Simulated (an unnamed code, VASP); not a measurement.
# GaSb: VASP beside the unnamed code

One calculation is typed for both programs; each brings its own data sets. How far apart do they land? The cell is taken from a series of runs on this material, whose earlier steps may have relaxed, scaled, displaced or heated it; both programs get it as it stands.

Main program and level: unnamed code; plane waves, with VASP 6.6.1 beside it; r2SCAN with rVV10.

### 1. The structure

The structure is cubic, space group F-43m (No. 216). Conventional cell: a = 6.118 Å, b = 6.118 Å, c = 6.118 Å, α = 90.00°, β = 90.00°, γ = 90.00°. Ga has 4 Sb at 2.65 Å nearest. Nearest to Sb lie 4 Ga at 2.65 Å. Farther neighbours are not listed.

Coordinates:

```
Ga Sb
1.0
     0.00000    3.05900    3.05900
     3.05900    0.00000    3.05900
     3.05900    3.05900    0.00000
Ga Sb
1 1
Cartesian
  0.0000 0.0000 0.0000
  1.5295 1.5295 1.5295
```

### 2. VASP: relaxation of cell and atoms, r2SCAN with rVV10

The relaxed volume is the usual yardstick between codes: in a stiff, nearly cubic crystal its relative difference is about their pressure difference at one cell divided by the bulk modulus.

Lines of VASP's logs that name or quote its potential files are left out.

INCAR

```
SYSTEM = GaSb
PREC = Accurate
ENCUT = 550
EDIFF = 1E-07
NELM = 120
ISMEAR = 0
SIGMA = 0.1
LREAL = .FALSE.
ALGO = Normal
METAGGA = R2SCAN
LUSE_VDW = .TRUE.
IVDW_NL = 2
BPARAM = 11.95
CPARAM = 0.0093
LASPH = .TRUE.
NBANDS = 15
LORBIT = 11
LWAVE = .FALSE.
LCHARG = .FALSE.
ISIF = 3
IBRION = 2
NSW = 80
EDIFFG = -0.005
GGA_COMPAT = .FALSE.
NELMIN = 4
EFERMI = MIDGAP
LMIXTAU = .TRUE.
```

POSCAR

```
GaSb
1.0
    0.0000000000      3.0590000000      3.0590000000
    3.0590000000      0.0000000000      3.0590000000
    3.0590000000      3.0590000000      0.0000000000
Ga Sb
1 1
Direct
    0.0000000000      0.0000000000      0.0000000000
    0.2500000000      0.2500000000      0.2500000000
```

KPOINTS

```
Automatic mesh
0
Gamma
10 10 10
0 0 0
```

PAW data sets: Ga_d and Sb (PBE family, release 64).

Launch:

```sh
> mpirun -np 1 vasp_std
```

Numbers of over 12 decimals in the logs are rounded to 6 here.

The program printed:

```text
[banner, memory and clock lines left out]
running    1 mpi-ranks, on    1 nodes
 distrk:  each k-point on    1 cores,    1 groups
 distr:  one band on    1 cores,    1 groups

 POSCAR found type information on POSCAR GaSb
 POSCAR found :  2 types and       2 ions
|                                                                             |
|               ----> ADVICE to this user running VASP <----                  |
|                                                                             |
|     You have switched on vdW-DFT.                                           |
|     This routine was written and supplied by Jiri Klimes. We recommend      |
|     that you carefully read and cite the following publications:            |
|       J. Klimes, D.R. Bowler, A. Michelides                                 |
|          J. Phys.: Cond Matt. 22 022201 (2010)                              |
|       J. Klimes, D.R. Bowler, A. Michelides                                 |
|          Phys. Rev. B. 83, 195131 (2011)                                    |
|     and references therein.                                                 |
|                                                                             |

|                                                                             |
|               ----> ADVICE to this user running VASP <----                  |
|                                                                             |
|     You enforced a specific xc type in the INCAR file but a different       |
|     [... a line on the potential file left out ...]
|     I HOPE YOU KNOW WHAT YOU ARE DOING!                                     |
|                                                                             |

 LDA part: xc-table for (None), standard interpolation
 POSCAR, INCAR and KPOINTS ok, starting setup
 FFT: planning ... GRIDC
 FFT: planning ... GRID_SOFT
 FFT: planning ... GRID
 WAVECAR not read
 entering main loop
       N       E                     dE             d eps       ncg     rms          rms(c)
Total rVV10 correction in eV:      0.6020141    23.6219133
DAV:   1     0.533193498416E+02    0.53319E+02   -0.91360E+03  1418   0.157E+03
DAV:   2    -0.322111149552E+02   -0.85530E+02   -0.82552E+02  1641   0.324E+02
DAV:   3    -0.387050708274E+02   -0.64940E+01   -0.64667E+01  1690   0.712E+01
DAV:   4    -0.388186113628E+02   -0.11354E+00   -0.11352E+00  1736   0.105E+01
DAV:   5    -0.388211108532E+02   -0.24995E-02   -0.24995E-02  1874   0.137E+00    0.291E+00
Total rVV10 correction in eV:      0.6055182    23.6219139
DAV:   6    -0.369456732425E+02    0.18754E+01   -0.40186E-01  1508   0.102E+01    0.201E+00
Total rVV10 correction in eV:      0.6160234    23.6219139
DAV:   7    -0.370556722370E+02   -0.11000E+00   -0.36285E-01  1557   0.710E+00    0.630E-01
Total rVV10 correction in eV:      0.6192662    23.6219139
DAV:   8    -0.369646283115E+02    0.91044E-01   -0.23293E-01  1417   0.493E+00    0.178E-01
Total rVV10 correction in eV:      0.6192242    23.6219139
DAV:   9    -0.369795652042E+02   -0.14937E-01   -0.13725E-02  1620   0.101E+00    0.216E-01
Total rVV10 correction in eV:      0.6187893    23.6219139
DAV:  10    -0.369795921315E+02   -0.26927E-04   -0.42021E-03  1494   0.680E-01    0.488E-01
Total rVV10 correction in eV:      0.6198214    23.6219139
DAV:  11    -0.369832648762E+02   -0.36727E-02   -0.16398E-02  1480   0.109E+00    0.535E-02
Total rVV10 correction in eV:      0.6199137    23.6219139
DAV:  12    -0.369817703613E+02    0.14945E-02   -0.14289E-03  1725   0.323E-01    0.610E-02
Total rVV10 correction in eV:      0.6199845    23.6219139
DAV:  13    -0.369826946734E+02   -0.92431E-03   -0.21686E-04  1641   0.140E-01    0.574E-02
Total rVV10 correction in eV:      0.6199985    23.6219139
DAV:  14    -0.369834159789E+02   -0.72131E-03   -0.75420E-04  1452   0.195E-01    0.264E-02
Total rVV10 correction in eV:      0.6200036    23.6219139
DAV:  15    -0.369834062598E+02    0.97191E-05   -0.67828E-05  1860   0.685E-02    0.383E-03
Total rVV10 correction in eV:      0.6200524    23.6219139
DAV:  16    -0.369834683336E+02   -0.62074E-04   -0.56074E-05  1452   0.562E-02    0.301E-03
Total rVV10 correction in eV:      0.6200533    23.6219139
DAV:  17    -0.369834687255E+02   -0.39191E-06   -0.18389E-06  1979   0.168E-02    0.272E-03
Total rVV10 correction in eV:      0.6200525    23.6219139
DAV:  18    -0.369834692349E+02   -0.50945E-06   -0.28929E-07  1487   0.699E-03    0.831E-04
Total rVV10 correction in eV:      0.6200519    23.6219139
DAV:  19    -0.369834692859E+02   -0.50968E-07   -0.57808E-08  1258   0.309E-03
Total rVV10 correction in eV:      0.6200525    23.6219139
Total rVV10 correction in eV:      0.6200526    23.6219139
   1 F= -.36983469E+02 E0= -.36983469E+02  d E =-.369835E+02
 curvature:   0.00 expect dE= 0.000E+00 dE for cont linesearch  0.000E+00
 trial: gam= 0.00000 g(F)=  0.112E-47 g(S)=  0.245E-03 ort = 0.000E+00 (trialstep = 0.100E+01)
 search vector abs. value=  0.245E-03
 bond charge predicted
       N       E                     dE             d eps       ncg     rms          rms(c)
Total rVV10 correction in eV:      0.6200801    23.6219139
DAV:   1    -0.369861538380E+02   -0.26846E-02   -0.33219E-02  1760   0.308E+00    0.295E-01
Total rVV10 correction in eV:      0.6196259    23.6219139
DAV:   2    -0.369841385049E+02    0.20153E-02   -0.34241E-03  1746   0.113E+00    0.139E-01
Total rVV10 correction in eV:      0.6192602    23.6219139
DAV:   3    -0.369836084838E+02    0.53002E-03   -0.58998E-04  1697   0.434E-01    0.309E-02
Total rVV10 correction in eV:      0.6191156    23.6219139
DAV:   4    -0.369835136868E+02    0.94797E-04   -0.21938E-04  1445   0.184E-01    0.598E-03
Total rVV10 correction in eV:      0.6191245    23.6219139
DAV:   5    -0.369835835506E+02   -0.69864E-04   -0.41069E-05  1424   0.624E-02    0.456E-03
Total rVV10 correction in eV:      0.6191194    23.6219139
DAV:   6    -0.369835778812E+02    0.56694E-05   -0.27106E-06  1564   0.135E-02    0.242E-03
Total rVV10 correction in eV:      0.6191030    23.6219139
DAV:   7    -0.369835770631E+02    0.81812E-06   -0.63397E-06  1501   0.222E-02    0.135E-03
Total rVV10 correction in eV:      0.6191012    23.6219139
DAV:   8    -0.369835786070E+02   -0.15438E-05   -0.93804E-07  1466   0.921E-03    0.575E-04
Total rVV10 correction in eV:      0.6190977    23.6219139
DAV:   9    -0.369835780763E+02    0.53069E-06   -0.53837E-08  1265   0.277E-03    0.220E-04
Total rVV10 correction in eV:      0.6190969    23.6219139
DAV:  10    -0.369835781014E+02   -0.25170E-07   -0.37750E-08  1041   0.273E-03
Total rVV10 correction in eV:      0.6190970    23.6219139
Total rVV10 correction in eV:      0.6190967    23.6219139
   2 F= -.36983578E+02 E0= -.36983578E+02  d E =-.108816E-03
 trial-energy change:   -0.000109  1 .order   -0.000076   -0.000245    0.000093
 step:   0.8133(harm=  0.7237)  dis= 0.00000  next Energy=   -36.983587 (dE=-0.117E-03)
 bond charge predicted
       N       E                     dE             d eps       ncg     rms          rms(c)
Total rVV10 correction in eV:      0.6190917    23.6219139
DAV:   1    -0.369836810766E+02   -0.10300E-03   -0.11655E-03  1760   0.581E-01    0.550E-02
Total rVV10 correction in eV:      0.6191764    23.6219139
DAV:   2    -0.369836050230E+02    0.76054E-04   -0.11809E-04  1760   0.208E-01    0.260E-02
Total rVV10 correction in eV:      0.6192451    23.6219139
DAV:   3    -0.369835835153E+02    0.21508E-04   -0.21106E-05  1683   0.822E-02    0.569E-03
Total rVV10 correction in eV:      0.6192719    23.6219139
DAV:   4    -0.369835807747E+02    0.27406E-05   -0.75328E-06  1466   0.347E-02    0.111E-03
Total rVV10 correction in eV:      0.6192703    23.6219139
DAV:   5    -0.369835833906E+02   -0.26159E-05   -0.13674E-06  1410   0.115E-02    0.856E-04
Total rVV10 correction in eV:      0.6192712    23.6219139
DAV:   6    -0.369835836068E+02   -0.21613E-06   -0.87541E-08  1174   0.243E-03    0.463E-04
Total rVV10 correction in eV:      0.6192743    23.6219139
DAV:   7    -0.369835841448E+02   -0.53800E-06   -0.21627E-07  1522   0.410E-03    0.278E-04
Total rVV10 correction in eV:      0.6192747    23.6219139
DAV:   8    -0.369835841469E+02   -0.21132E-08   -0.33161E-08  1055   0.171E-03
Total rVV10 correction in eV:      0.6192757    23.6219139
Total rVV10 correction in eV:      0.6192752    23.6219139
   3 F= -.36983584E+02 E0= -.36983584E+02  d E =-.114861E-03
 curvature:  -0.32 expect dE=-0.153E-05 dE for cont linesearch -0.153E-05
 trial: gam= 0.00000 g(F)=  0.230E-47 g(S)=  0.473E-05 ort =-0.340E-04 (trialstep = 0.963E+00)
 search vector abs. value=  0.473E-05
 reached required accuracy - stopping structural energy minimisation
```

From OUTCAR (step 2):

```text
ion  position               nearest neighbor table
   1  0.000  0.000  0.000-   2 2.65   2 2.65   2 2.65   2 2.65
   2  0.250  0.250  0.250-   1 2.65   1 2.65   1 2.65   1 2.65

  LATTYP: Found a face centered cubic cell.
 ALAT       =     6.1180000000

 Subroutine GETGRP returns: Found 24 space group operations
 (whereof 24 operations were pure point group operations)

The static configuration has the point symmetry T_d .

 Found     47 irreducible k-points:

   k-points           NKPTS =     47   k-points in BZ     NKDIM =     47   number of bands    NBANDS=     15

   dimension x,y,z NGX =    36 NGY =   36 NGZ =   36
   dimension x,y,z NGXF=    72 NGYF=   72 NGZF=   72

   ENCUT  =  550.0 eV  40.42 Ry    6.36 a.u.   8.27  8.27  8.27*2*pi/ulx,y,z

   NELECT =      18.0000    total number of electrons

 k-points in reciprocal lattice and weights: Automatic mesh
   0.00000000  0.00000000  0.00000000       0.001
   0.10000000  0.00000000  0.00000000       0.008
   0.20000000  0.00000000  0.00000000       0.008
   0.30000000  0.00000000  0.00000000       0.008
   0.40000000  0.00000000  0.00000000       0.008
   0.50000000  0.00000000  0.00000000       0.004
   0.10000000  0.10000000  0.00000000       0.006
   0.20000000  0.10000000  0.00000000       0.024
   0.30000000  0.10000000  0.00000000       0.024
[...]
-0.30000000  0.40000000  0.20000000       0.024
  -0.30000000  0.50000000  0.20000000       0.012

 average (electrostatic) potential at core
       1 -70.5040       2 -92.7592

 E-fermi :   4.9579

 k-point     1 :       0.0000    0.0000    0.0000
  band No.  band energies     occupation
    ...
      5     -10.7233      2.00000
      6      -7.2550      2.00000
      7       4.7103      1.99954
      8       4.7103      1.99954
      9       4.7103      1.99954
     10       5.1840      0.00139
     11       7.6748      0.00000
     12       7.6748      0.00000
     13       7.6748      0.00000
     14      10.9586      0.00000
    ...

 k-point     2 :       0.1000    0.0000    0.0000
  band No.  band energies     occupation
    ...
      5     -10.7235      2.00000
      6      -7.1457      2.00000
      7       3.1931      2.00000
      8       4.5288      2.00000
      9       4.5288      2.00000
     10       5.9938      0.00000
     11       7.9240      0.00000
     12       7.9240      0.00000
     13       8.1355      0.00000
     14      11.5334      0.00000
    ...

 k-point     3 :       0.2000    0.0000    0.0000
  band No.  band energies     occupation
    ...
      5     -10.7237      2.00000
      6      -6.8274      2.00000
      7       1.4216      2.00000
      8       4.1548      2.00000
      9       4.1548      2.00000
     10       5.9356      0.00000
     11       8.4039      0.00000
     12       8.4039      0.00000
     13       9.5253      0.00000
     14      12.3852      0.00000
    ...

  Total        0.0080824      0.0080824      0.0080824      0.0000000      0.0000000      0.0000000
  in kB        0.2269715      0.2269715      0.2269715      0.0000000      0.0000000      0.0000000
  external PRESSURE =       0.2269715 kB  Pullay stress =       0.0000000 kB

  energy-cutoff  :      550.00
  volume of cell :       57.05
      direct lattice vectors                 reciprocal lattice vectors
    -0.000000000  3.055511448  3.055511448    -0.163638726  0.163638726  0.163638726
     3.055511448  0.000000000  3.055511448     0.163638726 -0.163638726  0.163638726
     3.055511448  3.055511448  0.000000000     0.163638726  0.163638726 -0.163638726

 POSITION                                       TOTAL-FORCE (eV/Angst)
 -----------------------------------------------------------------------------------
      0.00000      0.00000      0.00000         0.000000      0.000000      0.000000
      1.52776      1.52776      1.52776        -0.000000     -0.000000     -0.000000
 -----------------------------------------------------------------------------------
    total drift:                               -0.000000     -0.000000     -0.000000

  FREE ENERGIE OF THE ION-ELECTRON SYSTEM (eV)
  ---------------------------------------------------
  free  energy   TOTEN  =       -36.9835841469 eV

  energy  without entropy=      -36.9835834392  energy(sigma->0) =      -36.98358379

 reached required accuracy - stopping structural energy minimisation

 total charge
# of ion       s       p       d       tot
------------------------------------------
    1        0.873   0.771   9.965  11.609
    2        1.103   1.356   0.029   2.488
--------------------------------------------------
tot          1.976   2.126   9.994  14.097

[... 3 further parts left out ...]
```

CONTCAR:

```
GaSb
   1.00000000000000
    -0.0000000000000000    3.0555114477003671    3.0555114477003671
     3.0555114477003671    0.0000000000000000    3.0555114477003671
     3.0555114477003671    3.0555114477003671    0.0000000000000000
  Ga              Sb
     1     1
Direct
     0.0000000000000000    0.0000000000000000    0.0000000000000000
     0.2500000000000000    0.2500000000000000    0.2500000000000000
```

(Part 1 of 2 ends here.)

[Lines on the potential files, build, host, timing and source positions are cut from VASP's logs without a mark.]

[Logs are printed without paths, hosts, clocks, repeated set-up lines and the standing remarks that a program may print on its own settings, such as how far it seeks lower states.]

[Hosts, paths, dates, database ids (printed as entryN), source tags and the programs' standing remarks are cut or masked in the printed files.]

[VASP runs that did not converge can be left out without a line of their own.]
